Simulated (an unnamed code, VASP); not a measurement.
## KCl (Sylvite): VASP beside the unnamed code

Aim: how closely do two programs agree when they are given the same cell, functional and k mesh? The cell is taken from a series of runs on this material, whose earlier steps may have relaxed, scaled, displaced or heated it; both programs get it as it stands.

Program: the unnamed code. Level of theory: plane waves, with VASP 6.6.1 beside it; HF with an exact-exchange share of 1. Results are calculated unless marked as measured.

**1. The structure**

It takes space group Fm-3m (No. 225, cubic). The conventional cell has a = 6.293 Å, b = 6.293 Å, c = 6.293 Å, α = 90.00°, β = 90.00°, γ = 90.00°. K has 6 Cl at 3.15 Å nearest. Cl has 6 K at 3.15 Å nearest. Farther neighbours and most contacts between anions are not listed.

**2. The unnamed code: single point, HF with an exact-exchange share of 1**

The unnamed code runs on its default PAW (the set named soft_2) files.

A single point takes one fixed geometry, so differences don't come from the geometry; what else differs is listed under the comparison.

Contents of input.yaml:

```yaml
crystal:
  lattice:
    - [0.0, 3.14647, 3.14647]
    - [3.14647, 0.0, 3.14647]
    - [3.14647, 3.14647, 0.0]
  atoms:
    - { symbol: K, position: [0.0, 0.0, 0.0] }
    - { symbol: Cl, position: [0.5, 0.5, 0.5] }
kpoints:
  mp_grid: { grid: [4, 4, 4] }
  band_path:
    path:
      - [0.0, 0.0, 0.0]
      - [0.5, 0.0, 0.5]
      - [0.625, 0.25, 0.625]
      - [0.375, 0.375, 0.75]
      - [0.5, 0.5, 0.5]
      - [0.5, 0.25, 0.75]
    npoints: 1
hamiltonian:
  xc: hf
scf:
  occupations: { method: fixed }
  n_extra_bands: 4
output:
  eigenvalues: true
```

Run with:

```console
$ dft run input.yaml --threads 3 --pin off --max-ram 92160MiB --backend cuda --events-out ev --progress --plain --runs-dir out --devices 1 --max-vram 13GiB
```

Numbers of over 12 decimals in the logs are rounded to 6 here.

Output:

```text
scf.n_extra_bands = 4 over 8 filled bands (N_el = 16.0): the run solves 12 bands
GPUs: using 1 of 1 available (devices: 1).
Engine: dft, x86_64-unknown-linux-gnu
Pseudopotentials: kind: paw
Pseudopotential: K, paw, valence charge 9, recommended cutoff 420 eV (normal), K.paw
Pseudopotential: Cl, paw, valence charge 7, recommended cutoff 420 eV (normal), Cl.paw
Functional definition: HF
  exchange = exact_x
  correlation = 0
davidson cushion auto → on  (no smearing: the cushion is to keep the highest requested band from converging to the state above it; pin scf.eigensolver.cushion to override)
device memory: the entry about to start is reckoned to put 0.8 GiB on a device that reports 52.4 GiB free (of which the cap on the GPU budget leaves the run 13.0 GiB)
GPU FFT provider: cuFFT
GPU libraries: cuBLAS 13.8.2, cuFFT 12.4.0, cuSOLVER 12.3.4
Crystal: 2 atoms, lattice volume = 62.302 Å³
Basis set: ecut = 420 eV, 1243 PW (Γ)
Bands: 12, of which v1, the nominal top of the filled ones, is band 8 counted from 1 (7 counted from 0)
Symmetry: 48 space group operations
Space group: Fm-3m (ITA 225), of the structure as read, at distance tolerance 4.0e-5 Å
k-points: 8 of 64
Non-local potential: K, projectors of the file, l = 0: 3, l = 1: 2, l = 2: 2
Non-local potential: Cl, projectors of the file, l = 0: 2, l = 1: 2, l = 2: 2
PAW form: soft (Blöchl's): semilocal exchange-correlation on the pseudo side does not see the compensation charge
PAW frozen core: K, regenerated for the run's functional, and the local potential with it (the file was generated under x = pbe(κ = 0.804, μ = 0.219515), c = pbe(β = 0.066725))
PAW frozen core: Cl, regenerated for the run's functional, and the local potential with it (the file was generated under x = pbe(κ = 0.804, μ = 0.219515), c = pbe(β = 0.066725))
PAW one-centre angular grid: K, 110 points (default); XC on 64 Gauss nodes
PAW one-centre angular grid: Cl, 110 points (default); XC on 64 Gauss nodes
Initial density: superposition of atomic densities (neutral atoms: chi_scale 0, normalization atom), corrected by the library's trained network
Initial wavefunctions: pseudopotential atomic-orbital guess
GPU buffer pool allocated for 27000 grid points (all kernels)
GPU transforms: local potential and band sums: pruned to the plane-wave sphere, on 30×30×30
Functional: x = pbe(κ = 0.804, μ = 0.219515), c = none, warm-up for x = 0 pbe(κ = 0.804, μ = 0.219515) + 1 exact, c = none
SCF iter   1: F=—  HF=-2582.571070 eV  |F-HF|=—  |Δ(HF+E_count)|=         —  Δρ=4.85e-3  dr2=1.83e-2  ethr=1.77e-3  ⟨swp⟩=10.0  Hψ=525  notcnv=0
preconditioner: auto → none  [insulator: Δε(μ)=5.028 eV  Ē_g=15.141 eV  n_scr=14 (ndim 8)  ℏωp=17.6 eV  f_vac=0.081]
iter 2 solved again at ethr=4.08e-6 eV; its pass at ethr=1.15e-4 eV (dr2=6.53e-4 eV) is discarded
SCF iter   2: F=-2582.563903 eV  HF=-2582.564370 eV  |F-HF|=4.68e-4  |Δ(HF+E_count)|=   6.70e-3  Δρ=1.06e-3  dr2=6.48e-4  ethr=4.08e-6  ⟨swp⟩=4.4  Hψ=575  notcnv=0  defer=2
SCF 1 stopped early in 2 iterations: F = -2582.563903 eV  dr2 = 6.48e-4
  greatest PAW one-centre occupation: 0.987 electrons in one spin orbital (limit 2), on the K atom at site 0 (counted from 0), in its partial waves of l = 0
device memory: the entry about to start is reckoned to put 1.5 GiB on a device that reports 57.5 GiB free (of which the cap on the GPU budget leaves the run 13.0 GiB)
GPU FFT provider: cuFFT
GPU libraries: cuBLAS 13.8.2, cuFFT 12.4.0, cuSOLVER 12.3.4
Initial density: handed on by an earlier stage of this run
Initial wavefunctions: those handed on with the density
GPU buffer pool allocated for 27000 grid points (all kernels)
GPU transforms: local potential and band sums: pruned to the plane-wave sphere, on 30×30×30
Functional: x = 0 pbe(κ = 0.804, μ = 0.219515) + 1 exact, c = none
Exchange kernel: α = 1.0000, full range, Wigner–Seitz truncation, v(0) = 8716.9785 eV·Å³, q-mesh 4×4×4, nearest image of the exchange supercell L = 17.80 Å, pair-density grid 18×18×18, without the augmentation charges, whose exchange is taken in its separable form by FFT convolution over the k-point mesh (sized by the pseudopotential files, 25×25×25 at the most), smooth part of the exact exchange by density-matrix convolution in up to 1.14 GiB of GPU memory as planned if the GPU has room (build and FFT work areas not counted)
Frozen-core exchange: fock
SCF iter   1: F=—  HF=-2591.143407 eV  |F-HF|=—  |Δ(HF+E_count)|=         —  Δρ=8.07e-3  dr2=2.30e-2  ethr=4.05e-5  ⟨swp⟩=6.9  Hψ=486  notcnv=0
preconditioner: auto → none  [insulator: Δε(μ)=13.263 eV  Ē_g=26.114 eV  n_scr=14 (ndim 8)  ℏωp=17.6 eV  f_vac=0.077]
SCF iter   2: F=—  HF=-2591.129993 eV  |F-HF|=—  |Δ(HF+E_count)|=   1.34e-2  Δρ=3.45e-3  dr2=2.37e-2  ethr=4.05e-5  ⟨swp⟩=3.4  Hψ=286  notcnv=0
SCF iter   3: F=—  HF=-2591.199099 eV  |F-HF|=—  |Δ(HF+E_count)|=   6.91e-2  Δρ=1.84e-3  dr2=4.16e-3  ethr=2.09e-5  ⟨swp⟩=5.0  Hψ=388  notcnv=0  defer=3
SCF iter   4: F=—  HF=-2591.204568 eV  |F-HF|=—  |Δ(HF+E_count)|=   5.47e-3  Δρ=6.51e-4  dr2=5.59e-4  ethr=1.14e-5  ⟨swp⟩=4.4  Hψ=341  notcnv=0
SCF iter   5: F=-2591.204915 eV  HF=-2591.204936 eV  |F-HF|=2.17e-5  |Δ(HF+E_count)|=   3.68e-4  Δρ=1.76e-4  dr2=4.40e-5  ethr=2.26e-6  ⟨swp⟩=4.4  Hψ=340  notcnv=0
SCF 2 stopped early in 5 iterations: F = -2591.204915 eV  dr2 = 4.40e-5
  greatest PAW one-centre occupation: 0.991 electrons in one spin orbital (limit 2), on the K atom at site 0 (counted from 0), in its partial waves of l = 0
hybrid outer 1: dexx = +1.165e-1 eV, tail = 1.02e-3 eV
GPU FFT provider: cuFFT
GPU libraries: cuBLAS 13.8.2, cuFFT 12.4.0, cuSOLVER 12.3.4
GPU buffer pool allocated for 27000 grid points (all kernels)
GPU transforms: local potential and band sums: pruned to the plane-wave sphere, on 30×30×30
Exchange kernel: α = 1.0000, full range, Wigner–Seitz truncation, v(0) = 8716.9785 eV·Å³, q-mesh 4×4×4, nearest image of the exchange supercell L = 17.80 Å, pair-density grid 18×18×18, without the augmentation charges, whose exchange is taken in its separable form by FFT convolution over the k-point mesh (sized by the pseudopotential files, 25×25×25 at the most), smooth part of the exact exchange by density-matrix convolution in up to 1.14 GiB of GPU memory as planned if the GPU has room (build and FFT work areas not counted)
Frozen-core exchange: fock
SCF iter   1: F=—  HF=-2591.207018 eV  |F-HF|=—  |Δ(HF+E_count)|=         —  Δρ=4.55e-4  dr2=3.65e-5  ethr=3.18e-5  ⟨swp⟩=3.2  Hψ=262  notcnv=0
preconditioner: auto → none  [insulator: Δε(μ)=13.445 eV  Ē_g=26.126 eV  n_scr=14 (ndim 8)  ℏωp=17.6 eV  f_vac=0.120]
SCF iter   2: F=—  HF=-2591.207024 eV  |F-HF|=—  |Δ(HF+E_count)|=   5.08e-6  Δρ=2.27e-4  dr2=8.14e-6  ethr=1.92e-7  ⟨swp⟩=4.8  Hψ=325  notcnv=0
iter 3 solved again at ethr=1.97e-9 eV; its pass at ethr=4.66e-8 eV (dr2=3.15e-7 eV) is discarded
SCF iter   3: F=—  HF=-2591.207020 eV  |F-HF|=—  |Δ(HF+E_count)|=   3.80e-6  Δρ=2.69e-5  dr2=4.12e-7  ethr=1.97e-9  ⟨swp⟩=2.4  Hψ=557  notcnv=0
SCF iter   4: F=-2591.207020 eV  HF=-2591.207020 eV  |F-HF|=1.31e-8  |Δ(HF+E_count)|=   5.46e-8  Δρ=5.71e-6  dr2=2.33e-8  ethr=1.97e-9  ⟨swp⟩=5.4  Hψ=343  notcnv=0
SCF 3 converged in 4 iterations: F = -2591.207020 eV  dr2 = 2.33e-8
  greatest PAW one-centre occupation: 0.992 electrons in one spin orbital (limit 2), on the K atom at site 0 (counted from 0), in its partial waves of l = 0
hybrid outer 2: dexx = +6.678e-5 eV, tail = 8.80e-6 eV, Δε = 2.50e-2 eV (about 2.59e-3 eV left of the loop's levels)
GPU FFT provider: cuFFT
GPU libraries: cuBLAS 13.8.2, cuFFT 12.4.0, cuSOLVER 12.3.4
GPU buffer pool allocated for 27000 grid points (all kernels)
GPU transforms: local potential and band sums: pruned to the plane-wave sphere, on 30×30×30
Exchange kernel: α = 1.0000, full range, Wigner–Seitz truncation, v(0) = 8716.9785 eV·Å³, q-mesh 4×4×4, nearest image of the exchange supercell L = 17.80 Å, pair-density grid 18×18×18, without the augmentation charges, whose exchange is taken in its separable form by FFT convolution over the k-point mesh (sized by the pseudopotential files, 25×25×25 at the most), smooth part of the exact exchange by density-matrix convolution in up to 1.14 GiB of GPU memory as planned if the GPU has room (build and FFT work areas not counted)
Frozen-core exchange: fock
SCF iter   1: F=—  HF=-2591.207058 eV  |F-HF|=—  |Δ(HF+E_count)|=         —  Δρ=6.38e-5  dr2=6.87e-7  ethr=2.75e-7  ⟨swp⟩=3.4  Hψ=246  notcnv=0
preconditioner: auto → none  [insulator: Δε(μ)=13.445 eV  Ē_g=26.125 eV  n_scr=14 (ndim 8)  ℏωp=17.6 eV  f_vac=0.120]
SCF iter   2: F=—  HF=-2591.207058 eV  |F-HF|=—  |Δ(HF+E_count)|=   2.11e-7  Δρ=3.18e-5  dr2=1.61e-7  ethr=4.06e-9  ⟨swp⟩=4.6  Hψ=282  notcnv=0  defer=12
SCF iter   3: F=-2591.207058 eV  HF=-2591.207058 eV  |F-HF|=1.61e-8  |Δ(HF+E_count)|=   9.22e-8  Δρ=4.99e-6  dr2=2.16e-8  ethr=9.98e-10  ⟨swp⟩=4.8  Hψ=304  notcnv=0  defer=4
SCF 4 converged in 3 iterations: F = -2591.207058 eV  dr2 = 2.16e-8
hybrid outer 3: dexx = +6.269e-7 eV, tail = 1.45e-7 eV, Δε = 2.82e-3 eV (about 4.24e-4 eV left of the loop's levels)
the search or the solves at the SCF's close seem to have found levels that the self-consistency loop had missed (the run counts 3). By its estimate they hold under 1e-12 electrons; where the run keeps them, the occupations were computed again with them
device memory: the entry about to start is reckoned to put 0.3 GiB on a device that reports 53.7 GiB free (of which the cap on the GPU budget leaves the run 13.0 GiB)
NSCF: frozen V_eff on 6 k-points
hybrid SCF converged: 3 outer / 12 inner (+2 warm-up), last move |dexx| = 6.27e-7 eV, tail = 1.45e-7 eV
Stability not checked: this state was not tested for a lower state beside it, because the functional holds exact exchange (a hybrid, or Hartree-Fock), whose exchange loop this test does not read (fock_operator; see scf.lower_state_search)
Free energy (F): -2591.207059 eV
Frozen-core exchange: fock
Harris-Foulkes:  -2591.207059 eV  (|F-HF|=1.61e-8)
Internal energy: -2591.207059 eV  (E = F + TS)
E sigma→0 (E₀):  -2591.207059 eV
Fermi energy:    -3.599996 eV
--- Per-component energies (eV) ---
  E_band       = -243.841276
  E_kinetic    = 414.846487
  E_local      = -831.524960  (includes V_loc(G=0)·N_el)
  E_nonlocal   = 40.396087
  E_hartree    = 278.754089
  E_xc         = 0.000000
  E_vxc        = 0.000000  (∫ρ·V_xc dr)
  E_exx        = -184.671723  (= α·E_x^exact, valence–valence)
  E_paw        = -1469.181494  (= ΣΔE_a)
  E_vpaw       = -55.720880  (= ΣTr[D̂ρ^β])
  E_aug_tail   = 0.000086  (compensation charges beyond the density's cutoff)
  E_ewald      = -839.020646
  E_core_change = -0.804986  (= ΣΔE_core)
  E_smearing   = -0.000000  (= −TS)
  E_closure    = -0.000000  (closes the sum)
  Σ components = -2591.207059   (vs F -2591.207059, Δ=4.55e-13)
--- Band table (eV; the first three rows and the last of 8) ---
  k-point 0: bands = [... 4 lower, -16.8297, -3.6000, -3.6000, -3.6000, 9.8457, 13.8557, 13.8557, 13.8557]
  k-point 1: bands = [... 4 lower, -16.7285, -4.2794, -3.8000, -3.8000, 11.2147, 13.3055, 14.7867, 14.7867]
  k-point 2: bands = [... 4 lower, -16.6280, -4.8764, -3.9920, -3.9920, 12.2480, 13.9310, 16.8061, 16.8061]
  k-point 7: bands = [... 4 lower, -16.7552, -4.1965, -4.1964, -4.1964, 13.0584, 13.0584, 14.9889, 15.9978]
```

The job ended after 14 s (1 × NVIDIA H100 80GB HBM3 (shared by up to 6 runs) with 3 threads of AMD EPYC 7R13 (Zen 3), shared host; peak memory 1 GiB).

Reading the cycles: dr2 is the Hartree energy of the density residual (eV), the measure of convergence; HF is the Harris–Foulkes estimate of the energy, which meets the free energy F at convergence.

[end of part 1 of 2]

[Lines on the potential files, build, host, timing and source positions are cut from VASP's logs without a mark.]

[Logs are printed without paths, hosts, clocks, repeated set-up lines and the standing remarks that a program may print on its own settings, such as how far it seeks lower states.]

[Hosts, paths, dates, database ids (printed as entryN), source tags and the programs' standing remarks are cut or masked in the printed files.]

[VASP runs that did not converge can be left out without a line of their own.]
